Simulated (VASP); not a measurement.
# Zn2CdS3 (Zn0.67Cd0.33S, hexagonal wurtzite type) (P1) in VASP: notebook

Zn2CdS3 (Zn0.67Cd0.33S, hexagonal wurtzite type) is run at these levels: PBE; tasks: single point.

Program: VASP 6.6.1. These are calculated values, not measurements. Logs are shortened: lines on timing, memory, paths and dates and some standing lists are left out, and cuts for length are marked.

### 1 The cell of the first run

The typed cell holds 36 atoms: a = 11.901 Å, b = 11.867 Å, c = 6.475 Å, α = 90.00°, β = 90.00°, γ = 120.07°.

### 2 Single point, PBE

Input file INCAR:

```
SYSTEM = Zn2CdS3
  PREC = Accurate
  ENCUT = 520
  EDIFF = 1E-7
  ISMEAR = -1
  SIGMA = 0.01
  LREAL = Auto
  LASPH = .True.
  NELM = 60
  ALGO = Normal
  ISIF = 2
  LWAVE = .False.
  LCHARG = .True.
  GGA = PE
  LVHAR = .True.
  NBANDS = 186
  KPAR = 4
```

Input file KPOINTS:

```
regular mesh
0
Gamma
  2 2 3
  0 0 0
```

Input file POSCAR:

```
Zn2CdS3
1.0
   11.9009730000      0.0029730000     -0.0003000000
   -5.9479070000     10.2682790000      0.0001950000
   -0.0001630000      0.0000280000      6.4746670000
S Zn Cd
18 12 6
Direct
    0.1039400000      0.2296400000      0.3716600000
    0.2187300000      0.1102000000      0.9013700000
    0.1106000000      0.5551800000      0.3726600000
    0.2195700000      0.4438100000      0.8744500000
    0.1060100000      0.8757900000      0.3683800000
    0.2071100000      0.7698100000      0.8710300000
    0.4481500000      0.2134100000      0.3670300000
    0.5486300000      0.1182600000      0.8691800000
    0.4264600000      0.5473900000      0.3704400000
    0.5411500000      0.4378600000      0.8992800000
    0.4356400000      0.8922700000      0.4002400000
    0.5642700000      0.7712700000      0.9020200000
    0.7773300000      0.2205000000      0.4037200000
    0.8960200000      0.1047700000      0.8712000000
    0.7903900000      0.5609600000      0.3992600000
    0.9022500000      0.4494300000      0.8688200000
    0.7932400000      0.8957000000      0.3721400000
    0.8967500000      0.7906700000      0.8681100000
    0.1107200000      0.2245200000      0.0042000000
    0.1133100000      0.5549300000      0.0034700000
    0.2141000000      0.4442200000      0.5050900000
    0.1090600000      0.8872300000      1.0028500000
    0.2147800000      0.7717600000      0.5046300000
    0.4380700000      0.2191400000      0.0055200000
    0.5554200000      0.1115100000      0.5069600000
    0.4354400000      0.5502200000      0.0067000000
    0.8908700000      0.1116700000      0.5046400000
    0.8951900000      0.4451500000      0.5050200000
    0.7860100000      0.8907300000      0.0057700000
    0.8948500000      0.7813000000      0.5027100000
    0.2171800000      0.1085100000      0.5054400000
    0.5529200000      0.4427600000      0.5064400000
    0.4393900000      0.8863200000      1.0057800000
    0.5597700000      0.7787800000      0.5073000000
    0.7789100000      0.2194300000      1.0091500000
    0.7801000000      0.5585700000      0.0052600000
```

Potentials or basis: VASP PAW PBE potentials, release 64 (S, Zn, Cd).

Command:

```bash
> cat potpaw_PBE.64/S/POTCAR potpaw_PBE.64/Zn/POTCAR potpaw_PBE.64/Cd/POTCAR > POTCAR
> mpirun -np 4 vasp_std > vasp.out
```

OUTCAR:

```text
SYSTEM = Zn2CdS3
   PREC = Accurate
   ENCUT = 520
   EDIFF = 1E-7
   ISMEAR = -1
   LREAL = Auto
   LASPH = .True.
   NELM = 60
   ISIF = 2
   GGA = PE

 ion  position               nearest neighbor table
   1  0.104  0.230  0.372-  27 2.36  21 2.37  19 2.38  31 2.56
   2  0.219  0.110  0.901-  24 2.36  22 2.38  19 2.38  31 2.56
   3  0.111  0.555  0.373-  21 2.37  28 2.38  23 2.38  20 2.39
   4  0.220  0.444  0.874-  26 2.38  20 2.39  21 2.39  19 2.40
   5  0.106  0.876  0.368-  30 2.35  23 2.36  22 2.37  31 2.55
   6  0.207  0.770  0.871-  20 2.37  23 2.37  22 2.38  33 2.55
[... 28 lines left out ...]
  35  0.779  0.219  0.009-  16 2.53   8 2.54  14 2.55  13 2.55
  36  0.780  0.559  0.005-  16 2.54  18 2.54  15 2.55  10 2.55

  LATTYP: Found a simple monoclinic cell.
 ALAT       =    11.8717148070
 B/A-ratio  =     0.5453859958
 C/A-ratio  =     1.7301234053
 COS(beta)  =    -0.8653128128

  Lattice vectors:

 A1 = (   5.9530660000,  10.2712520000,  -0.0001050000)
 A2 = (  -0.0001630000,   0.0000280000,   6.4746670000)
 A3 = (  -0.0051590000, -20.5395310000,  -0.0000900000)

Analysis of symmetry for initial positions (statically):
=====================================================================
 Subroutine PRICEL returns:
 Original cell was already a primitive cell.

 Routine SETGRP: Setting up the symmetry group for a
 simple monoclinic supercell.

 Subroutine GETGRP returns: Found  1 space group operations
 (whereof  1 operations were pure point group operations)
 out of a pool of  4 trial point group operations.

The static configuration has the point symmetry C_1 .

Analysis of symmetry for dynamics (positions and initial velocities):
=====================================================================
 Subroutine PRICEL returns:
 Original cell was already a primitive cell.

 Routine SETGRP: Setting up the symmetry group for a
 simple monoclinic supercell.

 Subroutine GETGRP returns: Found  1 space group operations
 (whereof  1 operations were pure point group operations)
 out of a pool of  4 trial point group operations.

The dynamic configuration has the point symmetry C_1 .

 Subroutine INISYM returns: Found  1 space group operations
 (whereof  1 operations are pure point group operations),
 and found     1 'primitive' translations

----------------------------------------------------------------------------------------

                                     Primitive cell

  volume of cell :     791.3351

  direct lattice vectors                    reciprocal lattice vectors
    11.900973000  0.002973000 -0.000300000     0.084014586  0.048665501  0.000001905
    -5.947907000 10.268279000  0.000195000    -0.000024325  0.097373213 -0.000000422
    -0.000163000  0.000028000  6.474667000     0.000003894 -0.000000678  0.154448098

  length of vectors
    11.900973375 11.866556002  6.474667002     0.097091615  0.097373216  0.154448098

  position of ions in fractional coordinates (direct lattice)
     0.103940000  0.229640000  0.371660000
     0.218730000  0.110200000  0.901370000
     0.110600000  0.555180000  0.372660000
     0.219570000  0.443810000  0.874450000
     0.106010000  0.875790000  0.368380000
     0.207110000  0.769810000  0.871030000
[... 28 lines left out ...]
     0.778910000  0.219430000  0.009150000
     0.780100000  0.558570000  0.005260000

  ion indices of the primitive-cell ions
   primitive index   ion index
                 1           1
                 2           2
                 3           3
                 4           4
                 5           5
                 6           6
[... 28 lines left out ...]
                35          35
                36          36

----------------------------------------------------------------------------------------

 KPOINTS: regular mesh

Automatic generation of k-mesh.
 Grid dimensions read from file:
 generate k-points for:    2    2    3

 Generating k-lattice:

  Cartesian coordinates                     Fractional coordinates (reciprocal lattice)
     0.042007293  0.024332751  0.000000952     0.500000000 -0.000000000 -0.000000000
    -0.000012162  0.048686606 -0.000000211    -0.000000000  0.500000000 -0.000000000
     0.000001298 -0.000000226  0.051482699    -0.000000000  0.000000000  0.333333333

  Length of vectors
     0.048545807  0.048686608  0.051482699

  Shift w.r.t. Gamma in fractional coordinates (k-lattice)
     0.000000000  0.000000000  0.000000000

 Subroutine IBZKPT returns following result:
 ===========================================

 Found      8 irreducible k-points:

 Following reciprocal coordinates:
            Coordinates               Weight
  0.000000  0.000000  0.000000      1.000000
  0.500000 -0.000000 -0.000000      1.000000
 -0.000000  0.500000  0.000000      1.000000
  0.500000  0.500000 -0.000000      1.000000
  0.000000 -0.000000  0.333333      2.000000
  0.500000 -0.000000  0.333333      2.000000
[... 64 lines left out ...]
  free energy    TOTEN  =      -118.66173767 eV

  energy without entropy =     -118.66173767  energy(sigma->0) =     -118.66173767

 E-fermi :   1.8559     XC(G=0):  -9.3304

 val. band max:        1.5989861193   @ k =   0.0000   0.0000   0.0000
 cond. band min:       3.2302055298   @ k =   0.0000   0.0000   0.0000
 fundamental gap:      1.6312194105
 Fermi energy:         1.8558568192

 k-point     1 :       0.0000    0.0000    0.0000
  band No.  band energies     occupation
      1     -11.1276      2.00000
      2     -10.7201      2.00000
      3     -10.6983      2.00000
      4     -10.6922      2.00000
      5     -10.6089      2.00000
      6     -10.5614      2.00000
[... 166 lines left out ...]
    173       5.6446      0.00000
    174       5.6780      0.00000

 k-point     2 :       0.5000   -0.0000   -0.0000
  band No.  band energies     occupation
      1     -11.0408      2.00000
      2     -10.9112      2.00000
      3     -10.7699      2.00000
      4     -10.7200      2.00000
      5     -10.4587      2.00000
      6     -10.4300      2.00000
[... 166 lines left out ...]
    173       6.0748      0.00000
    174       6.1868      0.00000

 k-point     3 :      -0.0000    0.5000    0.0000
  band No.  band energies     occupation
      1     -10.9910      2.00000
      2     -10.9885      2.00000
      3     -10.7563      2.00000
      4     -10.6945      2.00000
      5     -10.4592      2.00000
      6     -10.4423      2.00000
[... 166 lines left out ...]
    173       6.1201      0.00000
    174       6.1424      0.00000

 k-point     4 :       0.5000    0.5000   -0.0000
  band No.  band energies     occupation
      1     -10.9963      2.00000
      2     -10.9845      2.00000
      3     -10.7804      2.00000
      4     -10.6407      2.00000
      5     -10.4778      2.00000
      6     -10.4589      2.00000
[... 166 lines left out ...]
    173       6.0821      0.00000
    174       6.1961      0.00000

 k-point     5 :       0.0000   -0.0000    0.3333
  band No.  band energies     occupation
      1     -10.9649      2.00000
      2     -10.6387      2.00000
      3     -10.5996      2.00000
      4     -10.5791      2.00000
      5     -10.5701      2.00000
      6     -10.4854      2.00000
[... 166 lines left out ...]
    173       5.6352      0.00000
    174       5.7602      0.00000

 k-point     6 :       0.5000   -0.0000    0.3333
  band No.  band energies     occupation
      1     -10.8859      2.00000
      2     -10.7738      2.00000
      3     -10.6512      2.00000
      4     -10.6135      2.00000
      5     -10.5233      2.00000
      6     -10.4777      2.00000
[... 166 lines left out ...]
    173       5.6503      0.00000
    174       5.6745      0.00000

 k-point     7 :      -0.0000    0.5000    0.3333
  band No.  band energies     occupation
      1     -10.8408      2.00000
      2     -10.8390      2.00000
      3     -10.6394      2.00000
      4     -10.6057      2.00000
      5     -10.5193      2.00000
      6     -10.4799      2.00000
[... 166 lines left out ...]
    173       5.6892      0.00000
    174       5.7076      0.00000

 k-point     8 :       0.5000    0.5000    0.3333
  band No.  band energies     occupation
      1     -10.8475      2.00000
      2     -10.8377      2.00000
      3     -10.6588      2.00000
      4     -10.5468      2.00000
      5     -10.5097      2.00000
      6     -10.4862      2.00000
[... 166 lines left out ...]
    173       5.6470      0.00000
    174       5.7475      0.00000
 [bands above 174 left out]

------------------------ aborting loop because EDIFF is reached ----------------------------------------

  FORCE on cell =-STRESS in cart. coord.  units (eV):
  Direction    XX          YY          ZZ          XY          YZ          ZX
  --------------------------------------------------------------------------------------
  -------------------------------------------------------------------------------------
  Total        1.0701242      1.0784505      0.9102931     -0.0237619     -0.0019291     -0.0028704
  in kB        2.1666280      2.1834858      1.8430258     -0.0481096     -0.0039057     -0.0058115
  external PRESSURE =       2.0643799 kB  Pullay stress =       0.0000000 kB

 VOLUME and BASIS-vectors are now :
 -----------------------------------------------------------------------------
  energy-cutoff  :      520.00
  volume of cell :      791.34
      direct lattice vectors                 reciprocal lattice vectors
    11.900973000  0.002973000 -0.000300000     0.084014586  0.048665501  0.000001905
    -5.947907000 10.268279000  0.000195000    -0.000024325  0.097373213 -0.000000422
    -0.000163000  0.000028000  6.474667000     0.000003894 -0.000000678  0.154448098

 POSITION                                       TOTAL-FORCE (eV/Angst)
 -----------------------------------------------------------------------------------
     -0.12895      2.35833      2.40639        -0.015353      0.007091     -0.008302
      1.94749      1.13224      5.83603        -0.003169     -0.000282      0.014017
     -1.98597      5.70108      2.41292        -0.001007     -0.000780      0.002334
     -0.02679      4.55784      5.66179        -0.004056      0.001870      0.002626
     -3.94756      8.99318      2.38528         0.003943     -0.016890     -0.008008
     -2.11409      7.90526      5.63972        -0.013424     -0.011429     -0.009270
[... 28 lines left out ...]
      7.96464      2.25548      0.05905        -0.003037     -0.007121      0.001183
      5.96163      5.73787      0.03393        -0.001528      0.001077     -0.000026
 -----------------------------------------------------------------------------------
    total drift:                                0.005462      0.000999     -0.017289

  FREE ENERGIE OF THE ION-ELECTRON SYSTEM (eV)
  ---------------------------------------------------
  free  energy   TOTEN  =      -118.6617376683 eV

  energy  without entropy=     -118.6617376683  energy(sigma->0) =     -118.66173767
```

Run time: 20 min. Hardware: 4 MPI ranks of AMD EPYC 7R43 (Zen 3), shared host; peak memory 1.2 GiB.

What came out:

- Free energy: -118.6617 eV
- Pressure: 0.2 GPa
- Largest force: 0.025 eV/Å
- Band gap on the k mesh: 1.63 eV

Forces in eV/Å, atoms in the order of the input:
```
S   -0.015  0.007 -0.008
S   -0.003  0.000  0.014
S   -0.001 -0.001  0.002
S   -0.004  0.002  0.003
S    0.004 -0.017 -0.008
S   -0.013 -0.011 -0.009
S    0.016 -0.009 -0.012
S   -0.014  0.013 -0.010
S   -0.019 -0.011 -0.011
S   -0.015 -0.006  0.015
S   -0.021  0.007  0.010
S    0.016 -0.008  0.013
S    0.001  0.002  0.020
S    0.017 -0.007 -0.008
S    0.018  0.007  0.013
S    0.017  0.010 -0.013
S    0.017  0.008 -0.008
S   -0.001  0.019 -0.009
Zn   0.000  0.001 -0.003
Zn   0.002  0.001 -0.001
Zn   0.000  0.001  0.002
Zn  -0.001 -0.002 -0.003
Zn   0.001 -0.001  0.001
Zn   0.000 -0.002 -0.001
Zn  -0.002  0.000  0.001
Zn   0.001  0.004 -0.001
Zn  -0.002 -0.002 -0.001
Zn   0.001 -0.002 -0.004
Zn  -0.003 -0.003  0.003
Zn  -0.001  0.002 -0.001
Cd   0.002  0.007  0.005
Cd  -0.003 -0.001  0.000
Cd   0.007 -0.002  0.002
Cd   0.005 -0.002  0.004
Cd  -0.003 -0.007  0.001
Cd  -0.002  0.001  0.000
```

### 3 Single point, PBE

Input file INCAR:

```
PREC = Accurate
ENCUT = 520
EDIFF = 1E-7
ISMEAR = -1
SIGMA = 0.01
LREAL = Auto
LASPH = True
NELM = 60
ALGO = Normal
ISIF = 2
LWAVE = False
LCHARG = True
GGA = PE
LVHAR = True
NBANDS = 186
KPAR = 4
```

Input file KPOINTS:

```
regular mesh
0
Gamma
  2 2 3
```

Input file POSCAR:

```
Zn2CdS3
1.0
   11.8802470000     -0.0010820000     -0.0054310000
   -5.9410550000     10.3134380000      0.0024040000
   -0.0029530000     -0.0001950000      6.4605140000
S Zn Cd
18 12 6
Direct
    0.1268900000      0.2337900000      0.3706400000
    0.2144400000      0.1199500000      0.8695100000
    0.1101600000      0.5546900000      0.3754500000
    0.2226700000      0.4476600000      0.8736400000
    0.1282200000      0.8979600000      0.4019600000
    0.2270900000      0.7679300000      0.8712900000
    0.4411800000      0.2310000000      0.3980300000
    0.5615500000      0.1016800000      0.9012900000
    0.4421300000      0.5536500000      0.3727400000
    0.5615200000      0.4599400000      0.8712200000
    0.4362500000      0.8736900000      0.3702000000
    0.5396300000      0.7673000000      0.8687600000
    0.7844100000      0.2382300000      0.3682800000
    0.8974100000      0.1267100000      0.8996800000
    0.7692500000      0.5400500000      0.3710900000
    0.8905000000      0.4466400000      0.8742600000
    0.7621600000      0.8831200000      0.3985200000
    0.8833200000      0.7644700000      0.8969700000
    0.1164500000      0.2337500000      1.0049100000
    0.2248800000      0.1186800000      0.5066000000
    0.1102200000      0.5526800000      1.0032200000
    0.2247500000      0.4487500000      0.5020400000
    0.2233500000      0.7716500000      0.5040400000
    0.4404100000      0.5546900000      0.0026700000
    0.5545500000      0.4492900000      0.5046000000
    0.4411200000      0.8797000000      0.0039900000
    0.5437800000      0.7678000000      0.5027000000
    0.7829400000      0.2305200000      1.0044000000
    0.7755300000      0.5485700000      1.0047900000
    0.8919800000      0.4486800000      0.5044300000
    0.1182400000      0.8903300000      0.0079400000
    0.4468100000      0.2272600000      0.0030000000
    0.5540800000      0.1063000000      0.5063100000
    0.8954000000      0.1196400000      0.5057600000
    0.7707800000      0.8884400000      0.0049900000
    0.8886300000      0.7719600000      0.5032900000
```

Potentials or basis: VASP PAW PBE potentials, release 64 (S, Zn, Cd).

Command:

```bash
> cat potpaw_PBE.64/S/POTCAR potpaw_PBE.64/Zn/POTCAR potpaw_PBE.64/Cd/POTCAR > POTCAR
> mpirun -np 4 vasp_std > vasp.out
```

Wall time 31 min (4 MPI ranks of AMD EPYC 7R43 (Zen 3), shared host); peak memory 1.2 GiB.

The run converged. Its results:

```
Free energy            : -118.5784 eV
Pressure               : 0.2 GPa
Largest force          : 0.027 eV/Å
Band gap on the k mesh : 1.64 eV
```

Forces on the atoms (eV/Å):
```
S    0.020  0.007 -0.006
S   -0.017  0.010 -0.010
S    0.000  0.001  0.001
S    0.001 -0.001  0.002
S    0.016  0.009  0.012
S    0.016 -0.011 -0.005
S   -0.018  0.007  0.011
S    0.015 -0.008  0.015
S    0.001 -0.002  0.004
S    0.001  0.022 -0.007
S   -0.002 -0.017 -0.008
S   -0.015 -0.009 -0.008
S   -0.005  0.024 -0.012
S    0.002  0.018  0.015
S   -0.002 -0.019 -0.007
S    0.002  0.000  0.003
S   -0.015 -0.009  0.011
S   -0.003 -0.019  0.012
Zn  -0.002 -0.001 -0.001
Zn  -0.002  0.005  0.000
Zn   0.000  0.003 -0.002
Zn  -0.002  0.003 -0.004
Zn  -0.001 -0.001 -0.002
Zn  -0.004  0.000 -0.004
Zn   0.001 -0.001 -0.001
Zn   0.000  0.000 -0.002
Zn  -0.003 -0.004 -0.001
Zn  -0.001  0.002 -0.004
Zn  -0.001 -0.003  0.000
Zn   0.000 -0.003  0.000
Cd   0.006  0.003  0.005
Cd   0.003 -0.002 -0.004
Cd   0.002 -0.001  0.003
Cd   0.006 -0.004  0.002
Cd   0.002  0.003 -0.001
Cd  -0.001  0.002 -0.007
```

Levels at points of the mesh, in eV from the valence-band top:
| k point | band 160 | band 161 | band 162 | band 163 | band 164 | band 165 |
| --- | --- | --- | --- | --- | --- | --- |
| (0.00, 0.00, 0.00) | -0.10 | -0.02 | 0.00 | 1.64 | 2.83 | 3.50 |
| (0.50, 0.00, 0.00) | -0.29 | -0.24 | -0.17 | 2.77 | 2.78 | 3.56 |
| (0.00, 0.50, 0.00) | -0.28 | -0.24 | -0.15 | 2.75 | 2.80 | 3.60 |
| (0.50, 0.50, 0.00) | -0.29 | -0.24 | -0.16 | 2.76 | 2.79 | 3.51 |
